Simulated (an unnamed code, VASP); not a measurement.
# Ca8F15 (fluorine vacancy hop in CaF2): VASP beside the unnamed code

Aim: how closely do two programs agree when they are given the same cell, functional and k mesh? The cell is taken from a series of runs on this material, whose earlier steps may have relaxed, scaled, displaced or heated it; both programs get it as it stands.

Program: the unnamed code. Level of theory: plane waves, with VASP 6.6.1 beside it; HSE06. Results are calculated unless marked as measured.

### Step 1. The starting structure

The cell holds 23 atoms: 8 Ca and 15 F. Cell: a = 7.793 Å, b = 7.793 Å, c = 7.793 Å, α = 60.0°, β = 60.0°, γ = 60.0°. It derives from CaF2 (CaF2 (Fm-3m)). Nearest the centre at fractional (0.375, 0.375, 0.375): F10 at 0.22 Å, Ca7 at 2.37 Å, Ca8 at 2.41 Å, Ca4 at 2.43 Å, Ca6 at 2.43 Å, F12 at 2.74 Å, F16 at 2.74 Å, F20 at 2.74 Å. The cell carries charge +1.

### Step 2. The unnamed code: single point, HSE06

The unnamed code runs on its default PAW (the set named soft_2) files.

A single point takes one fixed geometry, so differences don't come from the geometry; what else differs is listed under the comparison.

File input.yaml:

```yaml
crystal:
  lattice:
    - [0.0, 5.51043521, 5.51043521]
    - [5.51043521, 0.0, 5.51043521]
    - [5.51043521, 5.51043521, 0.0]
  atoms:
    - { symbol: Ca, position: [-0.006618771, -0.006618771, 0.021236906] }
    - { symbol: F, position: [0.123289042, 0.123289042, 0.130073549] }
    - { symbol: Ca, position: [-0.006557765, -0.006557765, 0.499052092] }
    - { symbol: F, position: [0.354893037, 0.354893037, 0.398782312] }
    - { symbol: F, position: [0.37400517, 0.37400517, 0.879615028] }
    - { symbol: Ca, position: [0.005119822, 0.496805714, 0.002415571] }
    - { symbol: F, position: [0.123217981, 0.624284025, 0.129893882] }
    - { symbol: F, position: [0.354716648, 0.893360253, 0.398970109] }
    - { symbol: Ca, position: [-0.006618771, 0.515627049, 0.498991086] }
    - { symbol: F, position: [0.123289042, 0.624463693, 0.628898899] }
    - { symbol: F, position: [0.354893037, 0.893172456, 0.860502895] }
    - { symbol: Ca, position: [0.496805714, 0.005119822, 0.002415571] }
    - { symbol: F, position: [0.624284025, 0.123217981, 0.129893882] }
    - { symbol: F, position: [0.893360253, 0.354716648, 0.398970109] }
    - { symbol: Ca, position: [0.515627049, -0.006618771, 0.498991086] }
    - { symbol: F, position: [0.624463693, 0.123289042, 0.628898899] }
    - { symbol: F, position: [0.893172456, 0.354893037, 0.860502895] }
    - { symbol: Ca, position: [0.496844774, 0.496844774, 0.00245463] }
    - { symbol: F, position: [0.623754863, 0.623754863, 0.129364719] }
    - { symbol: F, position: [0.874043615, 0.874043615, 0.37965347] }
    - { symbol: Ca, position: [0.496805714, 0.496805714, 0.510729678] }
    - { symbol: F, position: [0.624284025, 0.624284025, 0.628827837] }
    - { symbol: F, position: [0.893360253, 0.893360253, 0.860326506] }
total_charge: 1
basis:
  ecutwfc: 420
  xc_grid: 2
hamiltonian:
  xc: hse06
kpoints:
  mp_grid: { grid: [1, 1, 1] }
scf:
  occupations: { method: fermi_dirac, width: 0.01 }
  max_iter: 120
output:
  forces: true
```

On the command line:

```sh
> dft run input.yaml --threads 4 --pin off --max-ram 14131MiB --backend cpu --events-out ev --progress --plain --runs-dir out
```

Numbers of over 12 decimals in the logs are rounded to 6 here.

The log of the run:

```text
exact exchange: scf.exx.singularity resolves to wigner_seitz, which cuts the screened interaction at the faces of the exchange supercell's Wigner-Seitz cell, so that each pair interacts once, at the shortest of its separations (the periodic images that this leaves out come, for a point-like exchange hole, to about 0.125 eV on a filled level). The cut falls within the interaction's reach, and what an exchange supercel [...]
Engine: dft, aarch64-unknown-linux-gnu
Pseudopotentials: kind: paw
Pseudopotential: Ca, paw, valence charge 10, recommended cutoff 420 eV (normal), Ca.paw
Pseudopotential: F, paw, valence charge 7, recommended cutoff 420 eV (normal), F.paw
Functional definition: HSE06
  parameter a = 0.25
  parameter omega = 0.11/bohr
  exchange = pbe_x - a*pbe_x_sr(omega) + a*exact_x_sr(omega)
  correlation = pbe_c
Crystal: 23 atoms, lattice volume = 334.648 Å³
Basis set: ecut = 420 eV, 6567 PW (Γ), exchange–correlation on 108×108×108 points (8 copies of the dense FFT grid, shifted against one another)
Bands: 115, of which v1, the nominal top of the filled ones, is band 92 counted from 1 (91 counted from 0)
Symmetry: 6 space group operations
Space group: R3m (ITA 160), of the structure as read, at distance tolerance 6.9e-5 Å
k-points: 1
Non-local potential: Ca, projectors of the file, l = 0: 3, l = 1: 2, l = 2: 2
Non-local potential: F, projectors of the file, l = 0: 2, l = 1: 2, l = 2: 1
PAW form: soft (Blöchl's): semilocal exchange-correlation on the pseudo side does not see the compensation charge
PAW frozen core: Ca, regenerated for the run's functional, and the local potential with it (the file was generated under x = pbe(κ = 0.804, μ = 0.219515), c = pbe(β = 0.066725))
PAW frozen core: F, regenerated for the run's functional, and the local potential with it (the file was generated under x = pbe(κ = 0.804, μ = 0.219515), c = pbe(β = 0.066725))
PAW one-centre angular grid: Ca, 110 points (default); XC on 64 Gauss nodes
PAW one-centre angular grid: F, 110 points (default); XC on 64 Gauss nodes
Initial density: superposition of atomic densities (neutral atoms scaled as one to the charged cell's electrons: chi_scale 0, normalization atom), corrected by the library's trained network
Initial wavefunctions: pseudopotential atomic-orbital guess
Functional: x = pbe(κ = 0.804, μ = 0.219515), c = pbe(β = 0.066725), warm-up for x = pbe(κ = 0.804, μ = 0.219515) + 0.25 (exact − pbe) at short range (hse, ω = 0.207870 Å⁻¹), c = pbe(β = 0.066725); HSE06 as pw.x's `hse` composes it (authors' and Libxc's form: `xc: wpbeh`)
SCF iter   1: F=—  HF=-26715.162503 eV  |F-HF|=—  |Δ(HF+E_count)|=         —  Δρ=1.61e-2  dr2=6.39e-1  ethr=1.77e-3  ⟨swp⟩=16.0  Hψ=805  notcnv=0  reapply=1
preconditioner: auto → none  [insulator: Δε(μ)=6.648 eV  Ē_g=18.100 eV  σ=0.010 eV  W_gap=1.00  n_scr=64 (ndim 8)  ℏωp=26.3 eV  f_vac=0.126  D(μ)=0.00/eV (n_scr^D=0)]
SCF iter   2: F=—  HF=-26715.016391 eV  |F-HF|=—  |Δ(HF+E_count)|=   1.46e-1  Δρ=7.64e-3  dr2=1.18e-1  ethr=3.47e-4  ⟨swp⟩=5.0  Hψ=341  notcnv=0
iter 3 solved again at ethr=4.49e-6 eV; its pass at ethr=6.42e-5 eV (dr2=8.26e-3 eV) is discarded
SCF iter   3: F=—  HF=-26714.987721 eV  |F-HF|=—  |Δ(HF+E_count)|=   2.87e-2  Δρ=1.23e-3  dr2=8.19e-3  ethr=4.49e-6  ⟨swp⟩=7.0  Hψ=588  notcnv=0
SCF iter   4: F=-26714.992648 eV  HF=-26714.991966 eV  |F-HF|=6.82e-4  |Δ(HF+E_count)|=   4.24e-3  Δρ=3.81e-4  dr2=4.89e-4  ethr=4.45e-6  ⟨swp⟩=6.0  Hψ=313  notcnv=0
SCF 1 stopped early in 4 iterations: F = -26714.992648 eV  dr2 = 4.89e-4
  greatest PAW one-centre occupation: 0.995 electrons in one spin orbital (limit 2), on the Ca atom at site 2 (counted from 0), in its partial waves of l = 0
Initial density: handed on by an earlier stage of this run
Initial wavefunctions: those handed on with the density
Functional: x = pbe(κ = 0.804, μ = 0.219515) + 0.25 (exact − pbe) at short range (hse, ω = 0.207870 Å⁻¹), c = pbe(β = 0.066725); HSE06 as pw.x's `hse` composes it (authors' and Libxc's form: `xc: wpbeh`)
Exchange kernel: α = 0.2500, screened, ω = 0.2079 Å⁻¹, Wigner–Seitz truncation, v(0) = 697.4453 eV·Å³, q-mesh 1×1×1, nearest image of the exchange supercell L = 7.79 Å, pair-density grid 45×45×45, without the augmentation charges, whose exchange is taken in its separable form (the finest that the files' search goes to)
Frozen-core exchange: fock
SCF iter   1: F=—  HF=-26719.617404 eV  |F-HF|=—  |Δ(HF+E_count)|=         —  Δρ=9.21e-3  dr2=3.59e-1  ethr=2.66e-6  ⟨swp⟩=9.0  Hψ=571  notcnv=0
preconditioner: auto → none  [insulator: Δε(μ)=8.707 eV  Ē_g=21.165 eV  σ=0.010 eV  W_gap=1.00  n_scr=64 (ndim 8)  ℏωp=26.3 eV  f_vac=0.146  D(μ)=0.00/eV (n_scr^D=0)]
SCF iter   2: F=—  HF=-26719.499574 eV  |F-HF|=—  |Δ(HF+E_count)|=   1.18e-1  Δρ=3.97e-3  dr2=2.32e-2  ethr=2.66e-6  ⟨swp⟩=10.0  Hψ=473  notcnv=0
SCF iter   3: F=—  HF=-26719.565006 eV  |F-HF|=—  |Δ(HF+E_count)|=   6.54e-2  Δρ=1.57e-3  dr2=9.04e-3  ethr=2.66e-6  ⟨swp⟩=5.0  Hψ=430  notcnv=0
SCF iter   4: F=—  HF=-26719.561626 eV  |F-HF|=—  |Δ(HF+E_count)|=   3.38e-3  Δρ=3.39e-4  dr2=3.58e-4  ethr=2.66e-6  ⟨swp⟩=5.0  Hψ=328  notcnv=0
SCF iter   5: F=—  HF=-26719.562724 eV  |F-HF|=—  |Δ(HF+E_count)|=   1.10e-3  Δρ=3.34e-4  dr2=2.91e-4  ethr=1.51e-7  ⟨swp⟩=6.0  Hψ=399  notcnv=0
SCF iter   6: F=-26719.562630 eV  HF=-26719.562628 eV  |F-HF|=1.51e-6  |Δ(HF+E_count)|=   9.58e-5  Δρ=4.71e-5  dr2=7.25e-6  ethr=1.51e-7  ⟨swp⟩=4.0  Hψ=268  notcnv=0
SCF 2 stopped early in 6 iterations: F = -26719.562630 eV  dr2 = 7.25e-6
  Residual-converged pass: ⟨swp⟩=4.0  Hψ=343  notcnv=0  max |occ|·‖R‖ = 6.3e-6 eV (tolerance 6.7e-6 eV)  dr2=7.44e-6  dr2_onsite=6.82e-7  max |Δocc| = 0.0e0
  greatest PAW one-centre occupation: 0.996 electrons in one spin orbital (limit 2), on the Ca atom at site 2 (counted from 0), in its partial waves of l = 0
hybrid outer 1: dexx = +8.281e-2 eV, tail = 9.10e-5 eV
Exchange kernel: α = 0.2500, screened, ω = 0.2079 Å⁻¹, Wigner–Seitz truncation, v(0) = 697.4453 eV·Å³, q-mesh 1×1×1, nearest image of the exchange supercell L = 7.79 Å, pair-density grid 45×45×45, without the augmentation charges, whose exchange is taken in its separable form (the finest that the files' search goes to)
Frozen-core exchange: fock
SCF iter   1: F=—  HF=-26719.562546 eV  |F-HF|=—  |Δ(HF+E_count)|=         —  Δρ=5.30e-5  dr2=4.92e-6  ethr=2.47e-7  ⟨swp⟩=11.0  Hψ=354  notcnv=0
preconditioner: auto → none  [insulator: Δε(μ)=8.513 eV  Ē_g=20.989 eV  σ=0.010 eV  W_gap=1.00  n_scr=64 (ndim 8)  ℏωp=26.3 eV  f_vac=0.158  D(μ)=0.00/eV (n_scr^D=0)]
SCF iter   2: F=—  HF=-26719.562545 eV  |F-HF|=—  |Δ(HF+E_count)|=   1.01e-6  Δρ=1.60e-5  dr2=1.90e-7  ethr=2.56e-9  ⟨swp⟩=4.0  Hψ=260  notcnv=0
SCF iter   3: F=—  HF=-26719.562546 eV  |F-HF|=—  |Δ(HF+E_count)|=   1.19e-6  Δρ=1.04e-5  dr2=2.12e-7  ethr=6.94e-11  ⟨swp⟩=7.0  Hψ=411  notcnv=0
SCF iter   4: F=-26719.562546 eV  HF=-26719.562546 eV  |F-HF|=2.47e-8  |Δ(HF+E_count)|=   6.03e-8  Δρ=3.71e-6  dr2=2.78e-8  ethr=6.94e-11  ⟨swp⟩=4.0  Hψ=279  notcnv=0
SCF 3 converged in 4 iterations: F = -26719.562546 eV  dr2 = 2.78e-8
  Residual-converged pass: ⟨swp⟩=3.0  Hψ=260  notcnv=0  max |occ|·‖R‖ = 1.0e-6 eV (tolerance 1.5e-6 eV)  dr2=2.80e-8  dr2_onsite=2.14e-9  max |Δocc| = 0.0e0
hybrid outer 2: dexx = +1.242e-6 eV, tail = 7.71e-8 eV, Δε = 9.66e-4 eV (about 2.92e-5 eV left of the loop's levels), ΔF = 2.29e-3 eV/Å (tail 3.10e-4)
hybrid SCF converged: 2 outer / 10 inner (+4 warm-up), last move |dexx| = 1.24e-6 eV, tail = 7.71e-8 eV
Stability not checked: this state was not tested for a lower state beside it, because the functional holds exact exchange (a hybrid, or Hartree-Fock), whose exchange loop this test does not read (fock_operator; see scf.lower_state_search)
Free energy (F): -26719.562546 eV
Frozen-core exchange: fock
Harris-Foulkes:  -26719.562546 eV  (|F-HF|=2.47e-8)
Internal energy: -26719.562546 eV  (E = F + TS)
E sigma→0 (E₀):  -26719.562546 eV
Fermi energy:    5.505876 eV
--- Per-component energies (eV) ---
  E_band       = -1958.190569
  E_kinetic    = 5354.832041
  E_local      = -14436.183874  (includes V_loc(G=0)·N_el)
  E_nonlocal   = 1581.548835
  E_hartree    = 5197.151167
  E_xc         = -1840.214067
  E_vxc        = -2309.672041  (∫ρ·V_xc dr)
  E_exx        = -630.416828  (= α·E_x^exact, valence–valence)
  E_paw        = -9716.745945  (= ΣΔE_a)
  E_vpaw       = -1282.215700  (= ΣTr[D̂ρ^β])
  E_aug_tail   = 0.030529  (compensation charges beyond the density's cutoff)
  E_ewald      = -12227.893625
  E_core_change = -1.670771  (= ΣΔE_core)
  E_smearing   = -0.000000  (= −TS)
  E_closure    = -0.000009  (closes the sum)
  E_deformation_potential = 14.407995  (in the stress; not in F)
  Σ components = -26719.562546   (vs F -26719.562546, Δ=0.00e0)
--- Forces (eV/Å), atoms counted from 1 ---
  atom   1  Ca     0.03044739     0.03044739    -0.03213309
  atom   2  F      0.00592732     0.00592732     0.00926395
  atom   3  Ca    -0.02921756    -0.02921756    -0.02921756
  atom   4  F     -0.00513239    -0.00513239    -0.01922032
  atom   5  F     -0.00938770    -0.00938770    -0.00938770
  atom   6  Ca    -0.00659689     0.00711015     0.00711015
  atom   7  F      0.01065815     0.00856747     0.00856747
  atom   8  F      0.00943107    -0.00940166    -0.00940166
  atom   9  Ca     0.03044739    -0.03213309     0.03044739
  atom  10  F      0.00592732     0.00926395     0.00592732
  atom  11  F     -0.00513239    -0.01922032    -0.00513239
  atom  12  Ca     0.00711015    -0.00659689     0.00711015
  atom  13  F      0.00856747     0.01065815     0.00856747
  atom  14  F     -0.00940166     0.00943107    -0.00940166
  atom  15  Ca    -0.03213309     0.03044739     0.03044739
  atom  16  F      0.00926395     0.00592732     0.00592732
  atom  17  F     -0.01922032    -0.00513239    -0.00513239
  atom  18  Ca    -0.00797286    -0.00797286    -0.00797286
  atom  19  F      0.00893974     0.00893974     0.00893974
  atom  20  F     -0.00878746    -0.00878746    -0.00878746
  atom  21  Ca     0.00711015     0.00711015    -0.00659689
  atom  22  F      0.00856747     0.00856747     0.01065815
  atom  23  F     -0.00940166    -0.00940166     0.00943107
  max |Σ_I F_I| component: 1.36e-5 eV/Å
--- Band table (eV) ---
  k-point 0: bands = [... 88 lower, 1.0364, 1.2440, 1.2444, 1.2444, 9.7565]
  guard bands above this table: 22 of the run's 115 bands. The solve was not asked for them (output.publish_guard_bands: true or output.eigenvalues: true publishes all)
```

Elapsed: 13 s, on 4 threads of Arm Neoverse V1, shared host; peak memory 0.62 GiB.

Reading the cycles: dr2 is the Hartree energy of the density residual (eV), the measure of convergence; HF is the Harris–Foulkes estimate of the energy, which meets the free energy F at convergence.

(Continued in part 2 of 2.)

[Lines on the potential files, build, host, timing and source positions are cut from VASP's logs without a mark.]

[Logs are printed without paths, hosts, clocks, repeated set-up lines and the standing remarks that a program may print on its own settings, such as how far it seeks lower states.]

[Hosts, paths, dates, database ids (printed as entryN), source tags and the programs' standing remarks are cut or masked in the printed files.]

[VASP runs that did not converge can be left out without a line of their own.]
